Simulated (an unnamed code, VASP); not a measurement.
# Ta2Si (I4/mcm): VASP beside the unnamed code, part 2 of 2

Aim: how closely do two programs agree when they are given the same cell, functional and k mesh? The cell is taken from a series of runs on this material, whose earlier steps may have relaxed, scaled, displaced or heated it; both programs get it as it stands.

VASP 6.6.1 and the unnamed code.

So far: The structure; VASP: relaxation of cell and atoms, r2SCAN.

## Step 3: unnamed code: relaxation of cell and atoms, r2SCAN

Level of this step: the unnamed code beside VASP: Kohn-Sham DFT, plane waves, r2SCAN (unnamed code).

The unnamed code runs on its default PAW (the set named soft_2) files.

The same cell, functional, mesh and smearing now go to the unnamed code.

Input file input.yaml:

```yaml
crystal:
  lattice:
    - [-3.0877629, 3.0877629, 2.5236412]
    - [3.0877629, -3.0877629, 2.5236412]
    - [3.0877629, 3.0877629, -2.5236412]
  atoms:
    - { symbol: Ta, position: [0.66359321, 0.83640679, 0.5] }
    - { symbol: Ta, position: [0.83640679, 0.33640679, 0.17281358] }
    - { symbol: Ta, position: [0.33640679, 0.16359321, 0.5] }
    - { symbol: Ta, position: [0.16359321, 0.66359321, 0.82718642] }
    - { symbol: Si, position: [0.25, 0.25, 0.0] }
    - { symbol: Si, position: [0.75, 0.75, 0.0] }
basis:
  ecutwfc: 500
  xc_grid: 2
hamiltonian:
  xc: r2scan
kpoints:
  mp_grid: { grid: [10, 10, 10] }
scf:
  occupations: { method: fermi_dirac, width: 0.05 }
  max_iter: 150
output:
  forces: true
  stress: true
relax:
  f_tol: 0.01
  max_steps: 60
  cell: {}
checkpoint:
  write: "../r2scan.run"
  compress: false
  write_wavefunctions: false
  write_every: 100000
```

Launch:

```
dft run input.yaml --threads 1 --pin off --max-ram 2355MiB --backend cpu --events-out ev --progress --plain --runs-dir out
```

Numbers of over 12 decimals in the logs are rounded to 6 here.

Log:

```text
Engine: dft, aarch64-unknown-linux-gnu
Pseudopotentials: kind: paw
Pseudopotential: Ta, paw, valence charge 13, recommended cutoff 500 eV (meta_gga), Ta.paw
Pseudopotential: Si, paw, valence charge 4, recommended cutoff 500 eV (meta_gga), Si.paw
Functional definition: r2SCAN
  parameter k0 = 0.174
  parameter k1 = 0.065
  parameter a1 = 4.9479
  exchange = r2scan_x(k0 = k0, k1 = k1, a1 = a1)
  correlation = r2scan_c
Crystal: 6 atoms, lattice volume = 96.244 Å³
Basis set: ecut = 500 eV, 2473 PW (Γ), exchange–correlation on 80×80×80 points (8 copies of the dense FFT grid, shifted against one another)
Bands: 36, of which v1, the nominal top of the filled ones, is band 30 counted from 1 (29 counted from 0)
Symmetry: 16 space group operations
Space group: I4/mcm (ITA 140), of the structure as read, at distance tolerance 4.6e-5 Å
k-points: 102 of 1000
Non-local potential: Ta, projectors of the file, l = 0: 3, l = 1: 2, l = 2: 2, l = 3: 1
Non-local potential: Si, projectors of the file, l = 0: 2, l = 1: 2, l = 2: 2
PAW form: soft (Blöchl's): semilocal exchange-correlation on the pseudo side does not see the compensation charge
PAW frozen core: Ta, regenerated for the run's functional (the file was generated under x = pbe(κ = 0.804, μ = 0.219515), c = pbe(β = 0.066725))
PAW frozen core: Si, regenerated for the run's functional (the file was generated under x = pbe(κ = 0.804, μ = 0.219515), c = pbe(β = 0.066725))
PAW one-centre angular grid: Ta, 590 points (default); XC on 160 Gauss nodes
PAW one-centre angular grid: Si, 302 points (default); XC on 160 Gauss nodes
Initial density: superposition of atomic densities (neutral atoms: chi_scale 0, normalization atom), corrected by the library's trained network
Initial wavefunctions: pseudopotential atomic-orbital guess
Functional: x = r2scan, c = r2scan; τ floored in thin density (d = 2e-4 eV/Å³)
SCF iter   1: F=—  HF=-41058.996940 eV  |F-HF|=—  |Δ(HF+E_count)|=         —  Δρ=5.84e-3  dr2=2.35e-2  dr2_τ=9.80e-2  ethr=1.77e-3  ⟨swp⟩=6.1  Hψ=16117  notcnv=0
preconditioner: auto → Kerker (q_TF=auto, 2.522 Å⁻¹)  [metal: Δε(μ)=0.017 eV  Ē_g=5.780 eV  σ=0.050 eV  W_gap=0.08  n_scr=18 (ndim 8)  ℏωp=20.0 eV  f_vac=0.000  D(μ)=2.99/eV (n_scr^D=16)]
SCF iter   2: F=—  HF=-41059.083512 eV  |F-HF|=—  |Δ(HF+E_count)|=   8.66e-2  Δρ=4.01e-3  dr2=9.60e-3  dr2_τ=7.52e-4  ethr=3.92e-5  ⟨swp⟩=2.0  Hψ=7587  notcnv=0  defer=15
SCF iter   3: F=—  HF=-41059.085894 eV  |F-HF|=—  |Δ(HF+E_count)|=   2.38e-3  Δρ=4.58e-4  dr2=1.96e-4  dr2_τ=1.25e-4  ethr=1.60e-5  ⟨swp⟩=2.1  Hψ=5224  notcnv=0  defer=15
SCF iter   4: F=—  HF=-41059.085929 eV  |F-HF|=—  |Δ(HF+E_count)|=   3.56e-5  Δρ=1.43e-4  dr2=1.56e-5  dr2_τ=9.18e-7  ethr=3.27e-7  ⟨swp⟩=2.3  Hψ=5794  notcnv=0  defer=15
SCF iter   5: F=—  HF=-41059.085928 eV  |F-HF|=—  |Δ(HF+E_count)|=   1.30e-6  Δρ=2.39e-5  dr2=5.23e-7  dr2_τ=1.26e-7  ethr=2.60e-8  ⟨swp⟩=2.0  Hψ=5246  notcnv=0  defer=15
SCF iter   6: F=-41059.085928 eV  HF=-41059.085928 eV  |F-HF|=1.06e-8  |Δ(HF+E_count)|=   1.02e-7  Δρ=9.21e-6  dr2=5.75e-8  dr2_τ=4.38e-9  ethr=1.67e-10  ⟨swp⟩=5.0  Hψ=14090  notcnv=0
SCF 1 converged in 6 iterations: F = -41059.085928 eV  dr2 = 5.75e-8
  greatest PAW one-centre occupation: 0.998 electrons in one spin orbital (limit 2), on the Ta atom at site 3 (counted from 0), in its partial waves of l = 0
relax step   1: F+E_penalty+E_count = -41059.08592811 eV  Δ(F+E_penalty+E_count) = +0.000e0 eV  max|allowed force component| = 2.733e-3 eV/Å  Δτ_max = 0.0000 Å  P = -0.449 GPa  Ω = 96.244 Å³  (6 SCF iters, dr2 threshold 1.00e-7 eV, accepted)
[...]
relax step   2: F+E_penalty+E_count = -41059.08512607 eV  Δ(F+E_penalty+E_count) = +8.020e-4 eV  max|allowed force component| = 4.206e-2 eV/Å  Δτ_max = 0.0038 Å  P = +0.803 GPa  Ω = 95.708 Å³  energy of the carried Pulay correction = +1.586e-4 eV  (5 SCF iters, dr2 threshold 6.00e-7 eV, rejected (line search))
[...]
relax step   3: F+E_penalty+E_count = -41059.08636106 eV  Δ(F+E_penalty+E_count) = -4.329e-4 eV  max|allowed force component| = 2.251e-3 eV/Å  Δτ_max = 0.0003 Å  P = -0.006 GPa  Ω = 96.060 Å³  energy of the carried Pulay correction = +5.427e-5 eV  (9 SCF iters, accepted)
[...]
relax step   4: F+E_penalty+E_count = -41059.08630885 eV  Δ(F+E_penalty+E_count) = +5.221e-5 eV  max|allowed force component| = 2.254e-3 eV/Å  Δτ_max = 0.0000 Å  P = -0.006 GPa  Ω = 96.060 Å³  stress off target by 3.84e-2 GPa  SCF on the basis re-selected at this cell (its energy is not comparable with the rows above)  (4 SCF iters)
basis re-selected at this cell: Δ(F+E_penalty+E_count) = +5.221e-5 eV, ΔP = -0.000 GPa vs the last step (what re-selecting the basis moved, of the pressure what is left beyond the Pulay correction that the steps carried, after the strain that the cell walked since its last selection, with what the two solves' SCF thresholds leave and, on support functions, any second-order correction that the steps lacked; it is no m [...]
SCF converged after 4 iterations
Free energy (F): -41059.086309 eV
Harris-Foulkes:  -41059.086309 eV  (|F-HF|=7.28e-12)
Internal energy: -41059.061814 eV  (E = F + TS)
E sigma→0 (E₀):  -41059.074062 eV
Entropy (-TS):   -0.024494 eV (-4.082 meV/atom)
Fermi energy:    17.546620 eV
--- Per-component energies (eV) ---
  E_band       = -470.394053
  E_kinetic    = 1557.208241
  E_local      = -2481.195757  (includes V_loc(G=0)·N_el)
  E_nonlocal   = 106.791021
  E_hartree    = 890.701760
  E_xc         = -926.434133
  E_vxc        = -995.529991  (∫ρ·V_xc dr)
  E_paw        = -34731.326085  (= ΣΔE_a)
  E_vpaw       = -487.700093  (= ΣTr[D̂ρ^β])
  E_aug_tail   = 0.000325  (compensation charges beyond the density's cutoff)
  E_vtau       = 48.628662  (kinetic-family band-sum trace: ∫τ·v_τ [+ j·A + Jᵃ·Aᵃ] dr)
  E_ewald      = -5471.629200
  E_core_change = -3.177987  (= ΣΔE_core)
  E_smearing   = -0.024494  (= −TS)
  E_closure    = 0.000000  (closes the sum)
  Σ components = -41059.086309   (vs F -41059.086309, Δ=0.00e0)
--- Forces (eV/Å), atoms counted from 1 ---
  atom   1  Ta     0.00225427    -0.00225427    -0.00000000
  atom   2  Ta     0.00225427     0.00225427     0.00000000
  atom   3  Ta    -0.00225427     0.00225427     0.00000000
  atom   4  Ta    -0.00225427    -0.00225427     0.00000000
  atom   5  Si    -0.00000000     0.00000000     0.00000000
  atom   6  Si    -0.00000000     0.00000000     0.00000000
  max |Σ_I F_I| component: 1.67e-16 eV/Å
--- Stress (GPa, compression-positive) ---
        0.009869       0.000000       0.000000
        0.000000       0.009869       0.000000
        0.000000      -0.000000      -0.038420
  P = ⅓ Tr σ = -0.0062 GPa (-0.062 kbar)
--- Relaxed structure (3 steps of the walk, 2 accepted, 1 SCFs on fresh bases) ---
  F+E_penalty+E_count = -41059.08630885 eV   max|allowed force component| = 2.254e-3 eV/Å   (the final SCF, on the basis selected at the relaxed cell)
  cell:  # Å, volume = 96.0604 Å³
    - [-3.083965, 3.083965, 2.525024]
    - [3.083965, -3.083965, 2.525024]
    - [3.083965, 3.083965, -2.525024]
  atoms:
    - { symbol: Ta, position: [0.663562, 0.836438, 0.5] }
    - { symbol: Ta, position: [0.836438, 0.336438, 0.172875] }
    - { symbol: Ta, position: [0.336438, 0.163562, 0.500000] }
    - { symbol: Ta, position: [0.163562, 0.663562, 0.827125] }
    - { symbol: Si, position: [0.250000, 0.250000, 0] }
    - { symbol: Si, position: [0.750000, 0.750000, 0] }
```

Run time: 2.6 min. Hardware: 1 thread of Arm Neoverse V1, shared host.

The column dr2 measures how far the density is from self-consistency, as an energy; F and HF (Harris–Foulkes) agree once it is small.

## Step 4: Side by side

Known differences besides the potentials themselves: VASP keeps PBE cores, the unnamed code makes them for the functional; the data sets hold 60 valence electrons in the unnamed code (on its default PAW (the set named soft_2) files) and 52 in VASP; the cutoff is 500 eV in the unnamed code and 550 eV in VASP; the unnamed code adds a Pulay correction to the stress that steers its cell, VASP none. Total energies have different zeros and are not compared.

Both answers:

```csv
quantity,unnamed code,VASP,difference
volume (Å³),96.06,96.24,-0.18 %
"edge a after relaxation, in the typed setting (Å)",5.040,5.043,-0.06 %
```

## Step 5: Summary of results

* difference in volume (relaxation of cell and atoms, r2SCAN): -0.18 %

**Reading.** The difference in volume is -0.18 % (relaxation of cell and atoms, r2SCAN), within the 1.2 % picked in this series as the mark of a large difference, as far as the stopping tolerances let one tell. The data sets hold unlike numbers of valence electrons (60 in the unnamed code and 52 in VASP), so part of the differences may come from the potentials. How closely two codes agree says nothing of how well the functional describes the real material.

[Lines on the potential files, build, host, timing and source positions are cut from VASP's logs without a mark.]

[Logs are printed without paths, hosts, clocks, repeated set-up lines and the standing remarks that a program may print on its own settings, such as how far it seeks lower states.]

[Hosts, paths, dates, database ids (printed as entryN), source tags and the programs' standing remarks are cut or masked in the printed files.]

[VASP runs that did not converge can be left out without a line of their own.]
